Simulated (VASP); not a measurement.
# CdSe in VASP: further runs

The runs below take CdSe through single point, with PBE.

Program: VASP 6.6.1. These are calculated values, not measurements. Logs are shortened: lines on timing, memory, paths and dates and some standing lists are left out, and cuts for length are marked.

## 1. The cell of the first run

The structure is cubic, space group F-43m (No. 216). Conventional cell: a = 6.058 Å, b = 6.058 Å, c = 6.058 Å, α = 90.00°, β = 90.00°, γ = 90.00°. Cd (site symmetry -43m) has 4 Se at 2.62 Å within 3.5 Å. Within 3.5 Å of Se (site symmetry -43m) lie 4 Cd at 2.62 Å.

## 2. Single point, PBE

Input file INCAR:

```
PREC = Accurate
ENCUT = 520
EDIFF = 1E-6
ISMEAR = 0
SIGMA = 0.01
LREAL = F
LASPH = T
NELM = 100
ALGO = Normal
ISIF = 2
LWAVE = F
LCHARG = F
GGA = PE
NBANDS = 16
```

Input file KPOINTS:

```
regular mesh
0
Gamma
  7 7 7
```

Input file POSCAR:

```
CdSe
1.0
    0.0000000000      3.0287759606      3.0287759606
    3.0287759606      0.0000000000      3.0287759606
    3.0287759606      3.0287759606      0.0000000000
Cd Se
1 1
Direct
    0.0000000000      0.0000000000      0.0000000000
    0.2500000000      0.2500000000      0.2500000000
```

Potentials or basis: VASP PAW PBE potentials, release 64 (Cd, Se).

Launch:

```sh
> cat potpaw_PBE.64/Cd/POTCAR potpaw_PBE.64/Se/POTCAR > POTCAR
> mpirun -np 1 vasp_std > vasp.out
```

OUTCAR:

```text
PREC = Accurate
   ENCUT = 520
   EDIFF = 1E-6
   ISMEAR = 0
   LREAL = F
   LASPH = T
   NELM = 100
   ISIF = 2
   GGA = PE

 ion  position               nearest neighbor table
   1  0.000  0.000  0.000-   2 2.62   2 2.62   2 2.62   2 2.62
   2  0.250  0.250  0.250-   1 2.62   1 2.62   1 2.62   1 2.62

  LATTYP: Found a face centered cubic cell.
 ALAT       =     6.0575519212

  Lattice vectors:

 A1 = (   0.0000000000,   3.0287759606,   3.0287759606)
 A2 = (   3.0287759606,   0.0000000000,   3.0287759606)
 A3 = (   3.0287759606,   3.0287759606,   0.0000000000)

Analysis of symmetry for initial positions (statically):
=====================================================================
 Subroutine PRICEL returns:
 Original cell was already a primitive cell.

 Routine SETGRP: Setting up the symmetry group for a
 face centered cubic supercell.

 Subroutine GETGRP returns: Found 24 space group operations
 (whereof 24 operations were pure point group operations)
 out of a pool of 48 trial point group operations.

The static configuration has the point symmetry T_d .

Analysis of symmetry for dynamics (positions and initial velocities):
=====================================================================
 Subroutine PRICEL returns:
 Original cell was already a primitive cell.

 Routine SETGRP: Setting up the symmetry group for a
 face centered cubic supercell.

 Subroutine GETGRP returns: Found 24 space group operations
 (whereof 24 operations were pure point group operations)
 out of a pool of 48 trial point group operations.

The dynamic configuration has the point symmetry T_d .

 Subroutine INISYM returns: Found 24 space group operations
 (whereof 24 operations are pure point group operations),
 and found     1 'primitive' translations

----------------------------------------------------------------------------------------

                                     Primitive cell

  volume of cell :      55.5689

  direct lattice vectors                    reciprocal lattice vectors
     0.000000000  3.028775961  3.028775961    -0.165083191  0.165083191  0.165083191
     3.028775961  0.000000000  3.028775961     0.165083191 -0.165083191  0.165083191
     3.028775961  3.028775961  0.000000000     0.165083191  0.165083191 -0.165083191

  length of vectors
     4.283336041  4.283336041  4.283336041     0.285932474  0.285932474  0.285932474

[... 73 lines left out ...]
   ENCUT  =  520.0 eV  38.22 Ry    6.18 a.u.   7.96  7.96  7.96*2*pi/ulx,y,z
   NELM   =    100;   NELMIN=  2; NELMDL= -5     # of ELM steps
   EDIFF  = 0.1E-05   stopping-criterion for ELM
   LREAL  =      F    real-space projection
   EDIFFG = 0.1E-04   stopping-criterion for IOM
   NSW    =      0    number of steps for IOM
   IBRION =     -1    ionic relax: 0-MD 1-quasi-New 2-CG
   NFREE  =      0    steps in history (QN), initial steepest desc. (CG)
   ISIF   =      2    stress and relaxation
   ISYM   =      2    0-nonsym 1-usesym 2-fastsym
   POTIM  = 0.5000    time-step for ionic-motion
   TEBEG  =    0.0;   TEEND  =   0.0 temperature during run
   PSTRESS=    0.0 pullay stress
   NELECT =      18.0000    total number of electrons
   NUPDOWN=      -1.0000    fix difference up-down
   EMIN   =  10.00;   EMAX   =-10.00  energy-range for DOS
   EFERMI =   0.00;   METHOD = LEGACY
   ISMEAR =     0;   SIGMA  =   0.01  broadening in eV -4-tet -1-fermi 0-gaus
   EFERMI_NEDOS =   21; number of points for ismear=-14 and -15
   IALGO  =     38    algorithm
   IMIX   =      4    mixing-type and parameters
     AMIX     =   0.40;   BMIX     =  1.00
     AMIX_MAG =   1.60;   BMIX_MAG =  1.00
  volume/ion in A,a.u.               =      27.78       187.50
  Fermi-wavevector in a.u.,A,eV,Ry     =   1.124316  2.124650 17.198951  1.264087
  Thomas-Fermi vector in A             =   2.260987
   LORBIT       =      0    0 simple, 1 ext, 2 COOP (PROOUT), +10 PAW based schemes
   GGA     = PE    functional components
   LHFCALC =     F    Hartree Fock is set to
   AEXX    =    0.0000 exact exchange contribution
   IVDW    =     0    specifies the selected vdW correction
   LEPSILON=     F    determine dielectric tensor
   LRPA    =     F    only Hartree local field effects (RPA)
 non-spin polarized calculation
 Gauss-broadening in eV      SIGMA  =   0.01
  energy-cutoff  :      520.00
  volume of cell :       55.57
 maximum number of plane-waves:      1508
   NGX = 15   NGY = 15   NGZ = 15

 number of electron      17.9999997 magnetization

 Free energy of the ion-electron system (eV)
  ---------------------------------------------------
  ext. energy  EPLUGINS =         0.00000000
  ---------------------------------------------------
  free energy    TOTEN  =        -5.45047873 eV

  energy without entropy =       -5.45047873  energy(sigma->0) =       -5.45047873

 E-fermi :   1.1293     XC(G=0):  -8.9416

 val. band max:        1.0416786919   @ k =   0.0000   0.0000   0.0000
 cond. band min:       1.6755300691   @ k =   0.0000   0.0000   0.0000
 fundamental gap:      0.6338513772
 Fermi energy:         1.1293118444

 k-point     1 :       0.0000    0.0000    0.0000
  band No.  band energies     occupation
      1     -11.6219      2.00000
      2      -6.9369      2.00000
      3      -6.9369      2.00000
      4      -6.9369      2.00000
      5      -6.5489      2.00000
      6      -6.5489      2.00000
[... 357 lines left out ...]
      3      -6.7309      2.00000
      4      -6.5909      2.00000
      5      -6.5379      2.00000
      6      -6.0668      2.00000
[... 8 lines left out ...]
     15      12.8873      0.00000
     16      14.8285      0.00000

------------------------ aborting loop because EDIFF is reached ----------------------------------------

  FORCE on cell =-STRESS in cart. coord.  units (eV):
  Direction    XX          YY          ZZ          XY          YZ          ZX
  --------------------------------------------------------------------------------------
  -------------------------------------------------------------------------------------
  Total        1.3567309      1.3567309      1.3567309     -0.0000000      0.0000000     -0.0000000
  in kB       39.1176602     39.1176602     39.1176602     -0.0000000      0.0000000     -0.0000000
  external PRESSURE =      39.1176602 kB  Pullay stress =       0.0000000 kB

 VOLUME and BASIS-vectors are now :
 -----------------------------------------------------------------------------
  energy-cutoff  :      520.00
  volume of cell :       55.57
      direct lattice vectors                 reciprocal lattice vectors
     0.000000000  3.028775961  3.028775961    -0.165083191  0.165083191  0.165083191
     3.028775961  0.000000000  3.028775961     0.165083191 -0.165083191  0.165083191
     3.028775961  3.028775961  0.000000000     0.165083191  0.165083191 -0.165083191

 POSITION                                       TOTAL-FORCE (eV/Angst)
 -----------------------------------------------------------------------------------
      0.00000      0.00000      0.00000        -0.000000     -0.000000     -0.000000
      1.51439      1.51439      1.51439         0.000000      0.000000      0.000000
 -----------------------------------------------------------------------------------
    total drift:                               -0.000000     -0.000000     -0.000000

  FREE ENERGIE OF THE ION-ELECTRON SYSTEM (eV)
  ---------------------------------------------------
  free  energy   TOTEN  =        -5.4504787253 eV

  energy  without entropy=       -5.4504787253  energy(sigma->0) =       -5.45047873
```

OSZICAR:

```text
N       E                     dE             d eps       ncg     rms          rms(c)
DAV:   1     0.106222485178E+03    0.10622E+03   -0.88313E+03   648   0.101E+03
DAV:   2    -0.184298381603E+01   -0.10807E+03   -0.10261E+03   784   0.247E+02
DAV:   3    -0.580694030243E+01   -0.39640E+01   -0.39588E+01   728   0.494E+01
DAV:   4    -0.582425973221E+01   -0.17319E-01   -0.17319E-01   840   0.327E+00
DAV:   5    -0.582436905363E+01   -0.10932E-03   -0.10932E-03   752   0.222E-01    0.641E+00
DAV:   6    -0.547166140783E+01    0.35271E+00   -0.53019E-01   952   0.891E+00    0.504E+00
DAV:   7    -0.544928525661E+01    0.22376E-01   -0.15132E-01   776   0.259E+00    0.213E+00
DAV:   8    -0.545020658654E+01   -0.92133E-03   -0.14367E-02   720   0.147E+00    0.256E-01
DAV:   9    -0.545036727277E+01   -0.16069E-03   -0.14918E-03   808   0.514E-01    0.462E-02
DAV:  10    -0.545043186905E+01   -0.64596E-04   -0.16794E-04   824   0.165E-01    0.422E-02
DAV:  11    -0.545047889790E+01   -0.47029E-04   -0.78133E-05   800   0.562E-02    0.151E-02
DAV:  12    -0.545047872529E+01    0.17261E-06   -0.24557E-06   664   0.204E-02
   1 F= -.54504787E+01 E0= -.54504787E+01  d E =-.219407E-37
```

stdout:

```text
POSCAR found type information on POSCAR CdSe
 POSCAR found :  2 types and       2 ions
 scaLAPACK will be used
 LDA part: xc-table for (Slater+PW92), standard interpolation
 POSCAR, INCAR and KPOINTS ok, starting setup
 FFT: planning ... GRIDC
 FFT: planning ... GRID_SOFT
 FFT: planning ... GRID
 WAVECAR not read
 entering main loop
```

Wall time 13 s (1 thread of AMD EPYC 7R13, shared host); peak memory 0.18 GiB.

What came out:

```
Free energy            : -5.4505 eV
Pressure               : 3.9 GPa
Band gap on the k mesh : 0.63 eV
```

Caveat: the cell stands under pressure; semilocal functionals underestimate gaps, and a narrow one can read as zero.

## 3. Single point, PBE

This run uses another cell than the first one, of 30.10 Å³/atom.

Input file INCAR:

```
  PREC = Accurate
  ENCUT = 520
  EDIFF = 1E-6
  ISMEAR = 0
  SIGMA = 0.01
  LREAL = False
  LASPH = True
  NELM = 100
  ALGO = Normal
  ISIF = 2
  LWAVE = False
  LCHARG = False
  GGA = PE
  NBANDS = 16
```

KPOINTS is that of step 2.

Input file POSCAR:

```
CdSe
1.0
    0.0000000000      3.1106741371      3.1106741371
    3.1106741371      0.0000000000      3.1106741371
    3.1106741371      3.1106741371      0.0000000000
Cd Se
1 1
Direct
    0.0000000000      0.0000000000      0.0000000000
    0.2500000000      0.2500000000      0.2500000000
```

Potentials or basis: VASP PAW PBE potentials, release 64 (Cd, Se).

Launch:

```sh
> cat potpaw_PBE.64/Cd/POTCAR potpaw_PBE.64/Se/POTCAR > POTCAR
> mpirun -np 1 vasp_std > vasp.out
```

Wall time 21 s (1 thread of AMD EPYC 7R13, shared host); peak memory 0.2 GiB.

Results (log left out):

```
Free energy            : -5.4981 eV
Pressure               : -0.3 GPa
Band gap on the k mesh : 0.47 eV
```

Levels at points of the mesh, in eV from the valence-band top:
| k point | band 7 | band 8 | band 9 | band 10 | band 11 | band 12 |
| --- | --- | --- | --- | --- | --- | --- |
| (0.00, 0.00, 0.00) | 0.00 | 0.00 | 0.00 | 0.47 | 5.92 | 5.92 |

Caveat: semilocal functionals underestimate gaps, and a narrow one can read as zero.

## 4. Single point, PBE

This run uses another cell than the first one, of 30.68 Å³/atom.

Input file INCAR:

```
SYSTEM = CdSe
ALGO     = Normal         ! electronic algorithm
EDIFF    = 1E-6           ! SCF threshold, eV
ENCUT    = 520            ! plane-wave cutoff, eV
GGA      = PE             ! functional
ISIF     = 2              ! what is computed and relaxed
ISMEAR   = 0              ! smearing method
LASPH    = .True.         ! aspherical terms in the spheres
LCHARG   = .False.        ! write CHGCAR
LREAL    = .False.        ! projectors in reciprocal space
LWAVE    = .False.        ! write WAVECAR
NBANDS   = 16             ! bands
NELM     = 80             ! most SCF steps
PREC     = Accurate       ! precision mode
SIGMA    = 0.01           ! smearing width, eV
```

Input file KPOINTS:

```
k-points
0
Gamma
  7 7 7
  0 0 0
```

Input file POSCAR:

```
CdSe
1.0
    0.0000000000      3.1304878824      3.1304878824
    3.1304878824      0.0000000000      3.1304878824
    3.1304878824      3.1304878824      0.0000000000
Cd Se
1 1
Direct
    0.0000000000      0.0000000000      0.0000000000
    0.2500000000      0.2500000000      0.2500000000
```

Launch:

```sh
> cat potpaw_PBE.64/Cd/POTCAR potpaw_PBE.64/Se/POTCAR > POTCAR
> mpirun -np 1 vasp_std > vasp.out
```

Run time: 22 s. Hardware: 1 thread of AMD EPYC 7R13, shared host; peak memory 0.21 GiB.

It converged, with:

```
Free energy            : -5.4931 eV
Pressure               : -1.1 GPa
Band gap on the k mesh : 0.43 eV
```

Levels at points of the mesh, in eV from the valence-band top:
```csv
k point,band 6,band 7,band 8,band 9,band 10,band 11,band 12,band 13
"(0.00, 0.00, 0.00)",-7.39,0.00,0.00,0.00,0.43,5.92,5.92,5.92
```

Caveat: semilocal functionals underestimate gaps, and a narrow one can read as zero.

## 5. Single point, PBE (uniaxial strain)

Input file INCAR:

```
PREC     = Accurate       # precision mode
ENCUT    = 520            # plane-wave cutoff, eV
EDIFF    = 1E-7           # SCF threshold, eV
ISMEAR   = 0              # smearing method
SIGMA    = 0.01           # smearing width, eV
LREAL    = F              # projectors in reciprocal space
LASPH    = T              # aspherical terms in the spheres
NELM     = 80             # most SCF steps
ALGO     = Normal         # electronic algorithm
ISIF     = 2              # what is computed and relaxed
LWAVE    = F              # write WAVECAR
LCHARG   = T              # write CHGCAR
GGA      = PE             # functional
LELF     = T              # ELF
LVHAR    = T            
NBANDS   = 16             # bands
```

Input file KPOINTS:

```
regular mesh
0
Gamma
  7 7 7
```

Input file POSCAR:

```
CdSe
1.0
    0.0000000000      3.0702711986      3.0088657746
    3.0702711986      0.0000000000      3.0088657746
    3.0702711986      3.0702711986      0.0000000000
Cd Se
1 1
Direct
    0.0000000000      0.0000000000      0.0000000000
    0.2500000000      0.2500000000      0.2500000000
```

Launch:

```sh
> cat potpaw_PBE.64/Cd/POTCAR potpaw_PBE.64/Se/POTCAR > POTCAR
> mpirun -np 1 vasp_std > vasp.out
```

Wall time 26 s (1 thread of AMD EPYC 7R13, shared host); peak memory 0.19 GiB.

The run converged. Its results:

```yaml
Free_energy: -5.4735 eV
Pressure: 2.7 GPa
Band_gap_on_the_k_mesh: 0.55 eV
```

Stress tensor (GPa, compression positive):
```
2.56 0.00 0.00
0.00 2.56 0.00
0.00 0.00 2.85
```

Levels at points of the mesh, in eV from the valence-band top:
| k point | band 5 | band 6 | band 7 | band 8 | band 9 | band 10 | band 11 | band 12 | band 13 | band 14 |
| --- | --- | --- | --- | --- | --- | --- | --- | --- | --- | --- |
| (0.00, 0.00, 0.00) | -7.58 | -7.58 | -0.06 | -0.06 | 0.00 | 0.55 | 5.89 | 5.90 | 5.90 | 9.71 |

Caveat: the cell differs from its parent crystal (uniaxial strain); semilocal functionals underestimate gaps, and a narrow one can read as zero.

## 6. Overview

```csv
cell,gap on the mesh (eV),pressure (GPa)
"a = 4.283 Å, angles 60.0°, 2 atoms",0.63,3.9
"a = 4.399 Å, angles 60.0°, 2 atoms",0.47,-0.3
"a = 4.427 Å, angles 60.0°, 2 atoms",0.43,-1.1
"a = 4.299, b = 4.299, c = 4.342 Å, angles 59.7, 59.7, 60.7°, 2 atoms",0.55,2.7
```

Alike in all rows: task single point; level PBE; potentials or basis VASP PAW PBE potentials, release 64 (Cd, Se); no spin polarisation; k mesh 7 × 7 × 7; cutoff (eV) 520; smearing gaussian 0.01 eV.

Caveats: semilocal functionals underestimate gaps, and a narrow one can read as zero; the cell stands under pressure (at least some runs).

Total energies depend on the potentials used, so only differences within one code and one set of settings carry meaning.
